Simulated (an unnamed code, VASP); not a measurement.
**HfO2 in two plane-wave programs**

Wanted: the spread between two codes on one cell, functional and k mesh. Other levels of theory on this material are compared in a session of their own.

Method: plane waves, with VASP 6.6.1 beside it; dielectric response at PBE, in the unnamed code.

### Step 1. Set-up

It takes space group Fm-3m (No. 225, cubic). The conventional cell has a = 5.115 Å, b = 5.115 Å, c = 5.115 Å, α = 90.00°, β = 90.00°, γ = 90.00°. Nearest to Hf lie 8 O at 2.21 Å. O has 4 Hf at 2.21 Å nearest. Farther neighbours and most contacts between anions are not listed.

### Step 2. VASP: dielectric response, PBE

The response to a field tests empty states and converges slowly with the mesh.

Lines of VASP's logs that name or quote its potential files are left out.

File INCAR:

```
SYSTEM = HfO2
PREC = Accurate
ENCUT = 520
EDIFF = 1E-08
NELM = 100
ISMEAR = 0
SIGMA = 0.01
LREAL = .FALSE.
ALGO = Normal
GGA = PE
NBANDS = 17
LWAVE = .FALSE.
LCHARG = .FALSE.
KPAR = 4
LEPSILON = .TRUE.
```

File POSCAR:

```
HfO2
1.0
    0.0000000000      2.5575000000      2.5575000000
    2.5575000000      0.0000000000      2.5575000000
    2.5575000000      2.5575000000      0.0000000000
Hf O
1 2
Direct
    0.0000000000      0.0000000000      0.0000000000
    0.7500000000      0.7500000000      0.7500000000
    0.2500000000      0.2500000000      0.2500000000
```

File KPOINTS:

```
Automatic mesh
0
Gamma
11 11 11
0 0 0
```

Potentials, in the order of the species: Hf_pv and O (PBE family, release 64).

Launch:

```console
mpirun -np 4 vasp_std
```

Numbers of over 12 decimals in the logs are rounded to 6 here.

The log of the run:

```text
[banner, memory and clock lines left out]
running    4 mpi-ranks, on    1 nodes
 distrk:  each k-point on    1 cores,    4 groups
 distr:  one band on    1 cores,    1 groups

 POSCAR found type information on POSCAR HfO
 POSCAR found :  2 types and       3 ions
 LDA part: xc-table for (Slater+PW92), standard interpolation
 POSCAR, INCAR and KPOINTS ok, starting setup
 FFT: planning ... GRIDC
 FFT: planning ... GRID_SOFT
 FFT: planning ... GRID
 WAVECAR not read
 entering main loop
       N       E                     dE             d eps       ncg     rms          rms(c)
DAV:   1     0.920534057212E+02    0.92053E+02   -0.12718E+04  1912   0.127E+03
DAV:   2    -0.323691947672E+02   -0.12442E+03   -0.12071E+03  2558   0.295E+02
DAV:   3    -0.360412237367E+02   -0.36720E+01   -0.36634E+01  2134   0.466E+01
DAV:   4    -0.360633115167E+02   -0.22088E-01   -0.22084E-01  2634   0.403E+00
DAV:   5    -0.360634590329E+02   -0.14752E-03   -0.14751E-03  2245   0.290E-01    0.453E+01
DAV:   6    -0.303780846695E+02    0.56854E+01   -0.23661E+01  1981   0.340E+01    0.403E+01
DAV:   7    -0.302752825630E+02    0.10280E+00   -0.76445E-01  2131   0.721E+00    0.285E+01
DAV:   8    -0.302554528833E+02    0.19830E-01   -0.31779E-01  1938   0.533E+00    0.891E+00
DAV:   9    -0.302332811824E+02    0.22172E-01   -0.66907E-02  1948   0.226E+00    0.226E+00
DAV:  10    -0.302335388075E+02   -0.25763E-03   -0.37917E-03  2228   0.480E-01    0.146E-01
DAV:  11    -0.302335377323E+02    0.10752E-05   -0.19740E-04  2285   0.115E-01    0.198E-01
DAV:  12    -0.302335556471E+02   -0.17915E-04   -0.57390E-05  1979   0.523E-02    0.575E-02
DAV:  13    -0.302335567170E+02   -0.10699E-05   -0.16945E-06  2514   0.106E-02    0.134E-02
DAV:  14    -0.302335570602E+02   -0.34326E-06   -0.29208E-07  2033   0.406E-03    0.665E-03
DAV:  15    -0.302335569862E+02    0.74054E-07   -0.15787E-08  2225   0.972E-04    0.124E-03
DAV:  16    -0.302335569745E+02    0.11648E-07   -0.19643E-09  1066   0.341E-04    0.118E-04
DAV:  17    -0.302335569787E+02   -0.42119E-08   -0.29525E-10   992   0.144E-04
   1 F= -.30233557E+02 E0= -.30233557E+02  d E =-.121055-107
 Linear response reoptimize wavefunctions to high precision
DAV:   1    -0.302335569799E+02   -0.11619E-08   -0.19583E-11  1057   0.373E-05
DAV:   2    -0.302335569799E+02   -0.29559E-11   -0.23627E-12   980   0.112E-05
 Linear response G [H, r] |phi>, progress :
  Direction:   1
       N       E                     dE             d eps       ncg     rms
RMM:   1    -0.904546524695E+02   -0.90455E+02    0.69897E+02  2787   0.189E+02
RMM:   2    -0.901952875348E+02    0.25936E+00   -0.20375E+01  3060   0.300E+01
RMM:   3    -0.902475916866E+02   -0.52304E-01   -0.10682E+00  3807   0.413E+00
RMM:   4    -0.902503196071E+02   -0.27279E-02   -0.69585E-02  3938   0.917E-01
RMM:   5    -0.902505200587E+02   -0.20045E-03   -0.57664E-03  3995   0.206E-01
RMM:   6    -0.902505034439E+02    0.16615E-04   -0.45076E-04  3933   0.498E-02
RMM:   7    -0.902505017053E+02    0.17385E-05   -0.97910E-05  3962   0.134E-02
RMM:   8    -0.902505091164E+02   -0.74111E-05   -0.27479E-04  3610   0.371E-03
RMM:   9    -0.902505000481E+02    0.90684E-05    0.52631E-04  3343   0.124E-03
RMM:  10    -0.902504971909E+02    0.28571E-05    0.50951E-05  3128   0.556E-04
RMM:  11    -0.902504970428E+02    0.14808E-06    0.46188E-06  2651   0.374E-04
RMM:  12    -0.902504966265E+02    0.41637E-06    0.16820E-05  2320   0.314E-04
RMM:  13    -0.902504967123E+02   -0.85838E-07   -0.21415E-05  2128   0.302E-04
RMM:  14    -0.902504968047E+02   -0.92436E-07   -0.36662E-05  2035   0.299E-04
RMM:  15    -0.902504968177E+02   -0.12957E-07   -0.91239E-06  1962   0.298E-04
 Linear response G [H, r] |phi>, progress :
  Direction:   2
       N       E                     dE             d eps       ncg     rms
RMM:   1    -0.877254035010E+02   -0.87725E+02    0.73931E+02  2778   0.190E+02
RMM:   2    -0.864641131934E+02    0.12613E+01   -0.21077E+01  3098   0.305E+01
RMM:   3    -0.865021338301E+02   -0.38021E-01   -0.96225E-01  3830   0.416E+00
RMM:   4    -0.865037755544E+02   -0.16417E-02   -0.65017E-02  3933   0.916E-01
RMM:   5    -0.865038077554E+02   -0.32201E-04   -0.64761E-03  4003   0.222E-01
RMM:   6    -0.865037949693E+02    0.12786E-04   -0.60822E-04  3959   0.560E-02
RMM:   7    -0.865037827169E+02    0.12252E-04    0.20315E-05  3977   0.139E-02
RMM:   8    -0.865037936803E+02   -0.10963E-04    0.20616E-04  3614   0.390E-03
RMM:   9    -0.865037848900E+02    0.87902E-05   -0.45469E-04  3347   0.136E-03
RMM:  10    -0.865037869395E+02   -0.20495E-05   -0.46334E-05  3178   0.671E-04
RMM:  11    -0.865037863562E+02    0.58329E-06    0.35977E-05  2778   0.485E-04
RMM:  12    -0.865037862633E+02    0.92919E-07    0.19012E-05  2399   0.430E-04
RMM:  13    -0.865037863065E+02   -0.43208E-07    0.53554E-05  2208   0.414E-04
RMM:  14    -0.865037862826E+02    0.23932E-07    0.19274E-05  2088   0.413E-04
RMM:  15    -0.865037862339E+02    0.48693E-07   -0.31428E-05  2038   0.414E-04
 Linear response G [H, r] |phi>, progress :
  Direction:   3
       N       E                     dE             d eps       ncg     rms
RMM:   1    -0.878797360052E+02   -0.87880E+02    0.58355E+02  2863   0.181E+02
RMM:   2    -0.910242589485E+02   -0.31445E+01   -0.14496E+01  3038   0.259E+01
[...]
change of polarisation eV/A/(eV/A) component  1 :     0.844     0.010    -0.015
 dielectric tensor                  component  1 :     5.567     0.053    -0.082
 Linear response to external field (no local field effect), progress :
  Direction:   2
       N       E                     dE             d eps       ncg     rms          rms(c)
RMM:   1    -0.358765866088E+00   -0.35877E+00   -0.14676E+00  4095   0.381E+00
RMM:   2    -0.365945549984E+00   -0.71797E-02   -0.10704E-02  3066   0.669E-01
RMM:   3    -0.366146012415E+00   -0.20046E-03   -0.51301E-04  3141   0.724E-02
RMM:   4    -0.366161858764E+00   -0.15846E-04   -0.19722E-05  3435   0.142E-02
RMM:   5    -0.366162634213E+00   -0.77545E-06   -0.19500E-06  3321   0.293E-03
RMM:   6    -0.366162726336E+00   -0.92123E-07   -0.11913E-07  3030   0.686E-04
RMM:   7    -0.366162731866E+00   -0.55299E-08   -0.16467E-08  2434   0.205E-04
 change of polarisation eV/A/(eV/A) component  2 :     0.010     0.732     0.015
 dielectric tensor                  component  2 :     0.053     4.961     0.082
 Linear response to external field (no local field effect), progress :
  Direction:   3
       N       E                     dE             d eps       ncg     rms          rms(c)
RMM:   1    -0.425485155119E+00   -0.42549E+00   -0.18726E+00  3835   0.401E+00
RMM:   2    -0.430208517208E+00   -0.47234E-02   -0.13488E-02  3082   0.693E-01
RMM:   3    -0.430412591892E+00   -0.20407E-03   -0.45897E-04  3107   0.719E-02
RMM:   4    -0.430426577867E+00   -0.13986E-04   -0.21615E-05  3299   0.142E-02
RMM:   5    -0.430427410268E+00   -0.83240E-06   -0.20959E-06  3216   0.306E-03
RMM:   6    -0.430427507057E+00   -0.96789E-07   -0.13164E-07  2929   0.756E-04
RMM:   7    -0.430427513176E+00   -0.61191E-08   -0.19544E-08  2317   0.219E-04
 change of polarisation eV/A/(eV/A) component  3 :    -0.015     0.015     0.861
 dielectric tensor                  component  3 :    -0.082     0.082     5.656
 Linear response to external field, progress :
  Direction:   1
       N       E                     dE             d eps       ncg     rms          rms(c)
RMM:   1    -0.399491633386E+00   -0.39949E+00   -0.17063E+00  8936   0.391E+00
RMM:   2    -0.406000964769E+00   -0.65093E-02   -0.12625E-02  6914   0.686E-01    0.152E+00
RMM:   3    -0.401110002900E+00    0.48910E-02   -0.62451E-03  6636   0.598E-01    0.803E-01
RMM:   4    -0.416118016538E+00   -0.15008E-01   -0.77179E-03  7079   0.678E-01    0.166E-01
RMM:   5    -0.419947310451E+00   -0.38293E-02   -0.25103E-04  7011   0.126E-01    0.597E-02
RMM:   6    -0.421686840966E+00   -0.17395E-02   -0.22676E-05  7565   0.407E-02    0.217E-02
RMM:   7    -0.422011121923E+00   -0.32428E-03   -0.32505E-06  7459   0.128E-02    0.543E-03
RMM:   8    -0.422065974874E+00   -0.54853E-04   -0.28696E-07  7475   0.372E-03    0.658E-04
RMM:   9    -0.422085400944E+00   -0.19426E-04   -0.37644E-08  7439   0.129E-03    0.239E-04
RMM:  10    -0.422083144664E+00    0.22563E-05    0.11489E-09  7507   0.303E-04    0.937E-05
RMM:  11    -0.422084239872E+00   -0.10952E-05    0.19835E-09  6636   0.151E-04    0.675E-05
RMM:  12    -0.422084220701E+00    0.19171E-07   -0.48278E-08  3992   0.433E-05    0.262E-05
RMM:  13    -0.422084094309E+00    0.12639E-06   -0.18431E-09  2702   0.410E-05    0.803E-07
 change of polarisation eV/A/(eV/A) component  1 :     0.789     0.009     0.001
 dielectric tensor                  component  1 :     5.266     0.047     0.008
 Linear response to external field, progress :
  Direction:   2
       N       E                     dE             d eps       ncg     rms          rms(c)
RMM:   1    -0.399444403386E+00   -0.39944E+00   -0.17058E+00  8947   0.392E+00
RMM:   2    -0.406002607772E+00   -0.65582E-02   -0.12618E-02  6914   0.686E-01    0.152E+00
RMM:   3    -0.401110573488E+00    0.48920E-02   -0.62430E-03  6635   0.598E-01    0.803E-01
RMM:   4    -0.416113621141E+00   -0.15003E-01   -0.77177E-03  7094   0.678E-01    0.166E-01
RMM:   5    -0.419959123920E+00   -0.38455E-02   -0.25219E-04  7022   0.127E-01    0.595E-02
RMM:   6    -0.421686910003E+00   -0.17278E-02   -0.22484E-05  7574   0.405E-02    0.218E-02
RMM:   7    -0.422011104937E+00   -0.32419E-03   -0.32557E-06  7463   0.128E-02    0.546E-03
RMM:   8    -0.422065787708E+00   -0.54683E-04   -0.28488E-07  7497   0.371E-03    0.653E-04
RMM:   9    -0.422085206388E+00   -0.19419E-04   -0.35308E-08  7451   0.129E-03    0.237E-04
RMM:  10    -0.422082926696E+00    0.22797E-05    0.51894E-09  7515   0.305E-04    0.968E-05
RMM:  11    -0.422084051054E+00   -0.11244E-05   -0.29286E-09  6698   0.151E-04    0.695E-05
RMM:  12    -0.422084025107E+00    0.25947E-07   -0.17604E-08  3995   0.445E-05    0.260E-05
RMM:  13    -0.422083898694E+00    0.12641E-06   -0.25436E-09  2705   0.421E-05    0.784E-07
 change of polarisation eV/A/(eV/A) component  2 :     0.009     0.789    -0.003
 dielectric tensor                  component  2 :     0.047     5.266    -0.018
 Linear response to external field, progress :
  Direction:   3
       N       E                     dE             d eps       ncg     rms          rms(c)
RMM:   1    -0.399445871971E+00   -0.39945E+00   -0.17058E+00  8945   0.392E+00
RMM:   2    -0.406002602164E+00   -0.65567E-02   -0.12618E-02  6915   0.686E-01    0.152E+00
RMM:   3    -0.401110578499E+00    0.48920E-02   -0.62430E-03  6634   0.598E-01    0.803E-01
RMM:   4    -0.416113614089E+00   -0.15003E-01   -0.77177E-03  7094   0.678E-01    0.166E-01
RMM:   5    -0.419959178793E+00   -0.38456E-02   -0.25219E-04  7021   0.127E-01    0.595E-02
RMM:   6    -0.421686919863E+00   -0.17277E-02   -0.22483E-05  7578   0.405E-02    0.218E-02
RMM:   7    -0.422011100763E+00   -0.32418E-03   -0.32557E-06  7465   0.128E-02    0.546E-03
RMM:   8    -0.422065795772E+00   -0.54695E-04   -0.28505E-07  7484   0.371E-03    0.653E-04
RMM:   9    -0.422085204477E+00   -0.19409E-04   -0.37395E-08  7432   0.129E-03    0.237E-04
RMM:  10    -0.422082934739E+00    0.22697E-05   -0.63115E-09  7510   0.305E-04    0.968E-05
RMM:  11    -0.422084049715E+00   -0.11150E-05   -0.73326E-08  6696   0.151E-04    0.693E-05
RMM:  12    -0.422084032399E+00    0.17315E-07   -0.40439E-08  3999   0.444E-05    0.261E-05
RMM:  13    -0.422083909588E+00    0.12281E-06   -0.21951E-08  2707   0.421E-05    0.719E-07
 change of polarisation eV/A/(eV/A) component  3 :     0.001     0.005     0.789
 dielectric tensor                  component  3 :     0.003     0.026     5.266
 Born effective charges drift removed
```

Parts of OUTCAR (step 2):

```text
ion  position               nearest neighbor table
   1  0.000  0.000  0.000-   2 2.21   2 2.21   2 2.21   2 2.21   3 2.21   3 2.21   3 2.21   3 2.21

  LATTYP: Found a face centered cubic cell.
 ALAT       =     5.1150000000

 Subroutine GETGRP returns: Found 48 space group operations
 (whereof 48 operations were pure point group operations)

The static configuration has the point symmetry O_h .

 Found     56 irreducible k-points:

   k-points           NKPTS =     56   k-points in BZ     NKDIM =     56   number of bands    NBANDS=     17

   dimension x,y,z NGX =    28 NGY =   28 NGZ =   28
   dimension x,y,z NGXF=    56 NGYF=   56 NGZF=   56

   ENCUT  =  520.0 eV  38.22 Ry    6.18 a.u.   6.72  6.72  6.72*2*pi/ulx,y,z

   NELECT =      22.0000    total number of electrons

 k-points in reciprocal lattice and weights: Automatic mesh
   0.00000000  0.00000000  0.00000000       0.001
   0.09090909  0.00000000  0.00000000       0.006
   0.18181818  0.00000000  0.00000000       0.006
   0.27272727  0.00000000  0.00000000       0.006
   0.36363636  0.00000000  0.00000000       0.006
   0.45454545  0.00000000  0.00000000       0.006
   0.09090909  0.09090909  0.00000000       0.005
   0.18181818  0.09090909  0.00000000       0.018
   0.27272727  0.09090909  0.00000000       0.018
[...]
-0.36363636  0.45454545  0.18181818       0.018
  -0.27272727  0.45454545  0.18181818       0.018

 average (electrostatic) potential at core
       1 -37.7596       2 -69.7501       3 -69.7501

  Total       -1.2507261     -1.2507261     -1.2507261      0.0000000      0.0000000     -0.0000000
  in kB      -59.8957308    -59.8957308    -59.8957308      0.0000000      0.0000000     -0.0000000
  external PRESSURE =     -59.8957308 kB  Pullay stress =       0.0000000 kB

  energy-cutoff  :      520.00
  volume of cell :       33.46
      direct lattice vectors                 reciprocal lattice vectors
     0.000000000  2.557500000  2.557500000    -0.195503421  0.195503421  0.195503421
     2.557500000  0.000000000  2.557500000     0.195503421 -0.195503421  0.195503421
     2.557500000  2.557500000  0.000000000     0.195503421  0.195503421 -0.195503421

 POSITION                                       TOTAL-FORCE (eV/Angst)
 -----------------------------------------------------------------------------------
      0.00000      0.00000      0.00000        -0.000000     -0.000000     -0.000000
      3.83625      3.83625      3.83625        -0.000000      0.000000     -0.000000
      1.27875      1.27875      1.27875         0.000000     -0.000000      0.000000
 -----------------------------------------------------------------------------------
    total drift:                                0.000000      0.000000      0.000000

 MACROSCOPIC STATIC DIELECTRIC TENSOR (including local field effects in DFT)
 ------------------------------------------------------
           5.265830     0.000000     0.000000
           0.000000     5.265830     0.000000
           0.000000    -0.000000     5.265830
 ------------------------------------------------------

 PIEZOELECTRIC TENSOR (including local field effects)  for field in x, y, z        (C/m^2)
          XX          YY          ZZ          XY          YZ          ZX
  --------------------------------------------------------------------------------
  x     0.00000     0.00000     0.00000     0.00000     0.00000     0.00000
  y     0.00000     0.00000     0.00000     0.00000     0.00000     0.00000
  z     0.00000     0.00000     0.00000     0.00000     0.00000     0.00000

 BORN EFFECTIVE CHARGES (including local field effects) (in |e|, cummulative output)
 ---------------------------------------------------------------------------------
 ion    1
    1     5.50744     0.00000     0.00000
    2     0.00000     5.50744     0.00000
    3     0.00000     0.00000     5.50744
 ion    2
    1    -2.75372     0.00000     0.00000
    2     0.00000    -2.75372     0.00000
    3     0.00000     0.00000    -2.75372
 ion    3
    1    -2.75372     0.00000     0.00000
    2     0.00000    -2.75372     0.00000
    3     0.00000     0.00000    -2.75372
```

Energies printed during the response cycles are not total energies of the cell.

(Continued in part 2 of 2.)

[Lines on the potential files, build, host, timing and source positions are cut from VASP's logs without a mark.]

[Logs are printed without paths, hosts, clocks, repeated set-up lines and the standing remarks that a program may print on its own settings, such as how far it seeks lower states.]

[Hosts, paths, dates, database ids (printed as entryN), source tags and the programs' standing remarks are cut or masked in the printed files.]
